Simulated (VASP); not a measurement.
# VPO4 (Cmcm) in VASP: a series of runs

Runs on VPO4. Level: r2SCAN+U. Tasks: single point.

Everything below comes from runs of VASP 6.6.1. Logs are shortened: lines on timing, memory, paths and dates and some standing lists are left out, and cuts for length are marked.

## 1. The cell of the first run

It takes space group Cmcm (No. 63, orthorhombic). Conventional cell: a = 5.232 Å, b = 7.774 Å, c = 6.285 Å, α = 90.00°, β = 90.00°, γ = 90.00°. Within 2.6 Å of V (site symmetry 2/m) lie 6 O at 1.93 to 2.08 Å. P (site symmetry m2m) has 4 O at 1.51 to 1.57 Å within 2.0 Å. Within 2.0 Å of O (site symmetry m) lie 1 P at 1.51 Å and 1 V at 1.93 Å. O (site symmetry m) has 1 P at 1.57 Å and 2 V at 2.08 Å within 2.1 Å.

## 2. Single point, r2SCAN+U, collinear spin, antiferromagnetic start

Contents of POSCAR:

```
VPO4
1.0
    2.6158000000     -3.8869000000      0.0000000000
    2.6158000000      3.8869000000      0.0000000000
    0.0000000000      0.0000000000      6.2847000000
V P O
2 2 8
Direct
    0.0000000000      0.0000000000      0.0000000000
    0.0000000000      0.0000000000      0.5000000000
    0.6490000000      0.3510000000      0.2500000000
    0.3510000000      0.6490000000      0.7500000000
    0.7551000000      0.2449000000      0.0489000000
    0.2449000000      0.7551000000      0.5489000000
    0.2449000000      0.7551000000      0.9511000000
    0.7551000000      0.2449000000      0.4511000000
    0.7756000000      0.7118000000      0.2500000000
    0.2244000000      0.2882000000      0.7500000000
    0.7118000000      0.7756000000      0.7500000000
    0.2882000000      0.2244000000      0.2500000000
```

Contents of INCAR.step1:

```
ALGO = Normal
EDIFF = 1E-5
ENCUT = 660
GGA = PE
GGA_COMPAT = False
ISMEAR = -1
ISPIN = 2
KPAR = 4
LASPH = True
LCHARG = False
LDAU = True
LDAUJ = 0 0 0
LDAUL = 2 -1 -1
LDAUTYPE = 2
LDAUU = 1 0 0
LMAXMIX = 4
LREAL = False
LWAVE = True
MAGMOM = 2 -2 0 0 0 0 0 0 0 0 0 0
NBANDS = 58
NELM = 200
PREC = Accurate
SIGMA = 0.05
```

Contents of INCAR.step2:

```
ALGO = Normal
EDIFF = 1E-6
ENCUT = 660
GGA_COMPAT = False
ISIF = 2
ISMEAR = -1
ISPIN = 2
ISTART = 1
KPAR = 4
LASPH = True
LCHARG = False
LDAU = True
LDAUJ = 0 0 0
LDAUL = 2 -1 -1
LDAUPRINT = 1
LDAUTYPE = 2
LDAUU = 1 0 0
LMAXMIX = 4
LMIXTAU = True
LORBIT = 11
LREAL = False
LWAVE = False
MAGMOM = 2 -2 0 0 0 0 0 0 0 0 0 0
METAGGA = R2SCAN
NBANDS = 58
NELM = 200
PREC = Accurate
SIGMA = 0.05
```

Contents of KPOINTS:

```
k-points
0
Gamma
  5 5 4
```

Potentials or basis: VASP PAW PBE potentials, release 64 (V_sv, P, O).

Run with:

```console
$ cat potpaw_PBE.64/V_sv/POTCAR potpaw_PBE.64/P/POTCAR potpaw_PBE.64/O/POTCAR > POTCAR
$ cp INCAR.step1 INCAR
$ mpirun -np 4 vasp_std > vasp.out
$ cp INCAR.step2 INCAR
$ mpirun -np 4 vasp_std > vasp.out
```

OUTCAR:

```text
EDIFF = 1E-6
   ENCUT = 660
   ISIF = 2
   ISMEAR = -1
   ISPIN = 2
   ISTART = 1
   LASPH = True
   LORBIT = 11
   LREAL = False
   METAGGA = R2SCAN
   NELM = 200
   PREC = Accurate

 ion  position               nearest neighbor table
   1  0.000  0.000  0.000-   5 1.93   7 1.93   9 2.08  10 2.08  11 2.08  12 2.08
   2  0.000  0.000  0.500-   6 1.93   8 1.93   9 2.08  10 2.08  11 2.08  12 2.08
   3  0.649  0.351  0.250-   5 1.51   8 1.51   9 1.57  12 1.57
   4  0.351  0.649  0.750-   6 1.51   7 1.51  10 1.57  11 1.57
   5  0.755  0.245  0.049-   3 1.51   1 1.93
   6  0.245  0.755  0.549-   4 1.51   2 1.93
   7  0.245  0.755  0.951-   4 1.51   1 1.93
   8  0.755  0.245  0.451-   3 1.51   2 1.93
   9  0.776  0.712  0.250-   3 1.57   2 2.08   1 2.08
  10  0.224  0.288  0.750-   4 1.57   2 2.08   1 2.08
  11  0.712  0.776  0.750-   4 1.57   2 2.08   1 2.08
  12  0.288  0.224  0.250-   3 1.57   2 2.08   1 2.08

  LATTYP: Found a base centered orthorhombic cell.
 ALAT       =     5.2316000000
 B/A-ratio  =     1.4859316462
 C/A-ratio  =     1.2012959706

  Lattice vectors:

 A1 = (   2.6158000000,  -3.8869000000,   0.0000000000)
 A2 = (   2.6158000000,   3.8869000000,   0.0000000000)
 A3 = (   0.0000000000,   0.0000000000,   6.2847000000)

Analysis of symmetry for initial positions (statically):
=====================================================================
 Subroutine PRICEL returns:
 Original cell was already a primitive cell.

 Routine SETGRP: Setting up the symmetry group for a
 base centered orthorhombic supercell.

 Subroutine GETGRP returns: Found  8 space group operations
 (whereof  4 operations were pure point group operations)
 out of a pool of  8 trial point group operations.

The static configuration has the point symmetry C_2h.
 The point group associated with its full space group is D_2h.

Analysis of symmetry for dynamics (positions and initial velocities):
=====================================================================
 Subroutine PRICEL returns:
 Original cell was already a primitive cell.

 Routine SETGRP: Setting up the symmetry group for a
 base centered orthorhombic supercell.

[... 252 lines left out ...]
  ---------------------------------------------------
  ext. energy  EPLUGINS =         0.00000000
  ---------------------------------------------------
  free energy    TOTEN  =      -123.89845752 eV

  energy without entropy =     -123.89845744  energy(sigma->0) =     -123.89845748

 E-fermi :   5.3482     XC(G=0): -11.4213

 val. band max:        4.5272447021   @ k =   0.0000   0.0000   0.5000
 cond. band min:       6.1796294727   @ k =   0.4000   0.4000   0.0000
 fundamental gap:      1.6523847707
 Fermi energy:         5.3482077899

 spin component 1

 k-point     1 :       0.0000    0.0000    0.0000
  band No.  band energies     occupation
      1     -63.0223      1.00000
      2     -60.7617      1.00000
      3     -35.8584      1.00000
      4     -35.8237      1.00000
      5     -35.7358      1.00000
      6     -33.8599      1.00000
[... 2729 lines left out ...]
     53      13.9169      0.00000
     54      13.9351      0.00000

 [... further k-points ...]

 [bands above 54 left out]

------------------------ aborting loop because EDIFF is reached ----------------------------------------

  FORCE on cell =-STRESS in cart. coord.  units (eV):
  Direction    XX          YY          ZZ          XY          YZ          ZX
  --------------------------------------------------------------------------------------
  -------------------------------------------------------------------------------------
  Total        0.2685950      1.2708992      1.5666085      0.0000000     -0.0000000      0.0000000
  in kB        3.3673326     15.9330613     19.6403227      0.0000000     -0.0000000      0.0000000
  external PRESSURE =      12.9802389 kB  Pullay stress =       0.0000000 kB

 VOLUME and BASIS-vectors are now :
 -----------------------------------------------------------------------------
  energy-cutoff  :      660.00
  volume of cell :      127.80
      direct lattice vectors                 reciprocal lattice vectors
     2.615800000 -3.886900000  0.000000000     0.191146112 -0.128637217  0.000000000
     2.615800000  3.886900000  0.000000000     0.191146112  0.128637217  0.000000000
     0.000000000  0.000000000  6.284700000     0.000000000  0.000000000  0.159116585

 POSITION                                       TOTAL-FORCE (eV/Angst)
 -----------------------------------------------------------------------------------
      0.00000      0.00000      0.00000        -0.000000      0.000000      0.000000
      0.00000      0.00000      3.14235        -0.000000      0.000000      0.000000
      2.61580     -1.15830      1.57117        -0.000000      0.529165      0.000000
      2.61580      1.15830      4.71352        -0.000000     -0.529165      0.000000
      2.61580     -1.98310      0.30732        -0.000000      0.046789     -0.163806
      2.61580      1.98310      3.44967        -0.000000     -0.046789     -0.163806
      2.61580      1.98310      5.97738        -0.000000     -0.046789      0.163806
      2.61580     -1.98310      2.83503        -0.000000      0.046789      0.163806
      3.89074     -0.24798      1.57117        -0.291698     -0.233506      0.000000
      1.34086      0.24798      4.71352         0.291698      0.233506     -0.000000
      3.89074      0.24798      4.71352        -0.291698      0.233506     -0.000000
      1.34086     -0.24798      1.57117         0.291698     -0.233506      0.000000
 -----------------------------------------------------------------------------------
    total drift:                                0.000000     -0.000000      0.000000

  FREE ENERGIE OF THE ION-ELECTRON SYSTEM (eV)
  ---------------------------------------------------
  free  energy   TOTEN  =      -123.8984575217 eV

  energy  without entropy=     -123.8984574437  energy(sigma->0) =     -123.89845748

 total charge

# of ion       s       p       d       tot
------------------------------------------
    1        2.199   6.213   2.827  11.240
    2        2.199   6.213   2.827  11.240
    3        0.900   1.515   0.000   2.415
    4        0.900   1.515   0.000   2.415
    5        1.574   3.660   0.000   5.234
    6        1.574   3.660   0.000   5.234
    7        1.574   3.660   0.000   5.234
    8        1.574   3.660   0.000   5.234
    9        1.559   3.643   0.000   5.202
   10        1.559   3.643   0.000   5.202
   11        1.559   3.643   0.000   5.202
   12        1.559   3.643   0.000   5.202
--------------------------------------------------
tot         18.731  44.668   5.654  69.053

 magnetization (x)

# of ion       s       p       d       tot
------------------------------------------
    1        0.013   0.013   1.849   1.875
    2       -0.013  -0.013  -1.849  -1.875
    3        0.000   0.000   0.000   0.000
    4        0.000   0.000   0.000   0.000
    5       -0.000  -0.009   0.000  -0.010
    6        0.000   0.009   0.000   0.010
    7       -0.000  -0.009   0.000  -0.010
    8        0.000   0.009   0.000   0.010
    9        0.000   0.000   0.000   0.000
   10        0.000   0.000   0.000   0.000
   11        0.000   0.000   0.000   0.000
   12        0.000   0.000   0.000   0.000
--------------------------------------------------
tot          0.000   0.000  -0.000  -0.000
```

OUTCAR.step1:

```text
EDIFF = 1E-5
   ENCUT = 660
   GGA = PE
   ISMEAR = -1
   ISPIN = 2
[... 3028 lines left out ...]
      3.89074     -0.24798      1.57117         0.062231      0.073730     -0.000000
      1.34086      0.24798      4.71352        -0.062231     -0.073730      0.000000
      3.89074      0.24798      4.71352         0.062231     -0.073730      0.000000
      1.34086     -0.24798      1.57117        -0.062231      0.073730      0.000000
 -----------------------------------------------------------------------------------
    total drift:                                0.000000     -0.000000      0.000000

  FREE ENERGIE OF THE ION-ELECTRON SYSTEM (eV)
  ---------------------------------------------------
  free  energy   TOTEN  =       -94.0339524828 eV

  energy  without entropy=      -94.0338789500  energy(sigma->0) =      -94.03391572
```

OSZICAR.step1:

```text
N       E                     dE             d eps       ncg     rms          rms(c)
DAV:   1     0.101649862204E+04    0.10165E+04   -0.51739E+04  6280   0.178E+03
DAV:   2    -0.230170516431E+02   -0.10395E+04   -0.98381E+03  6848   0.477E+02
DAV:   3    -0.108078670450E+03   -0.85062E+02   -0.83985E+02  7278   0.148E+02
DAV:   4    -0.109742036104E+03   -0.16634E+01   -0.16532E+01  7728   0.212E+01
DAV:   5    -0.109770223158E+03   -0.28187E-01   -0.28141E-01  7502   0.272E+00    0.456E+01
DAV:   6    -0.936545231199E+02    0.16116E+02   -0.73086E+01  7124   0.478E+01    0.197E+01
DAV:   7    -0.939907904918E+02   -0.33627E+00   -0.73508E+00  6738   0.198E+01    0.138E+01
DAV:   8    -0.940037098984E+02   -0.12919E-01   -0.42258E-01  7216   0.491E+00    0.549E+00
DAV:   9    -0.940242987202E+02   -0.20589E-01   -0.86855E-02  7208   0.172E+00    0.226E+00
DAV:  10    -0.940315944785E+02   -0.72958E-02   -0.13049E-02  7176   0.880E-01    0.108E+00
DAV:  11    -0.940337796877E+02   -0.21852E-02   -0.35508E-03  7264   0.356E-01    0.270E-01
DAV:  12    -0.940339052215E+02   -0.12553E-03   -0.63299E-04  7280   0.163E-01    0.120E-01
DAV:  13    -0.940339373383E+02   -0.32117E-04   -0.72147E-05  6416   0.500E-02    0.508E-02
DAV:  14    -0.940339521529E+02   -0.14815E-04   -0.38843E-05  6008   0.348E-02    0.212E-02
DAV:  15    -0.940339524828E+02   -0.32986E-06   -0.37616E-06  3918   0.124E-02
   1 F= -.94033952E+02 E0= -.94033916E+02  d E =-.735328E-04  mag=     0.0000
```

It took 8.5 min on 4 MPI ranks of Intel Xeon Platinum 8259CL at 2.50GHz (Skylake/Cascade Lake), shared host; peak memory 0.65 GiB.

Results:

* Free energy: -123.8985 eV
* Pressure: 1.3 GPa
* Largest force: 0.529 eV/Å
* Band gap on the k mesh: 1.65 eV (least direct gap 1.71 eV)
* Net moment: 0.00 μB per cell
* Site moments: V +1.88, -1.88; P +0.00; O -0.01, +0.01, +0.00 (each value once) μB
* Valence electrons inside the program's atomic spheres: V 11.24; P 2.42; O 5.23, 5.20 (each value once)

Forces in eV/Å, atoms in the order of the input:
```
V    0.000  0.000  0.000
V    0.000  0.000  0.000
P    0.000  0.529  0.000
P    0.000 -0.529  0.000
O    0.000  0.047 -0.164
O    0.000 -0.047 -0.164
O    0.000 -0.047  0.164
O    0.000  0.047  0.164
O   -0.292 -0.234  0.000
O    0.292  0.234  0.000
O   -0.292  0.234  0.000
O    0.292 -0.234  0.000
```

Levels at points of the mesh, in eV from the valence-band top:
Spin up:
```tsv
k point	band 40	band 41	band 42	band 43	band 44	band 45
(0.00, 0.00, 0.00)	-1.60	-0.81	-0.03	1.74	3.12	3.40
(0.00, 0.00, 0.50)	-1.57	-0.71	0.00	1.74	3.11	3.73
```
Spin down:
```csv
k point,band 38,band 39,band 40,band 41,band 42,band 43,band 44,band 45,band 46,band 47
"(0.00, 0.00, 0.00)",-1.78,-1.69,-1.60,-0.81,-0.03,1.74,3.12,3.40,3.87,3.93
"(0.00, 0.00, 0.50)",-2.49,-1.61,-1.57,-0.71,0.00,1.74,3.11,3.73,3.76,3.81
```

Eigenvalues of the final occupation matrices:
```tsv
site	spin	trace	eigenvalues
site 1 d	1	2.35	0.11 0.17 0.23 0.91 0.93
site 1 d	2	0.50	0.03 0.05 0.07 0.15 0.21
site 2 d	1	0.50	0.03 0.05 0.07 0.15 0.21
site 2 d	2	2.35	0.11 0.17 0.23 0.91 0.93
```

Caveat: the PAW data sets were made with another functional, which shifts forces and pressure a little.

[end of part 1 of 2]
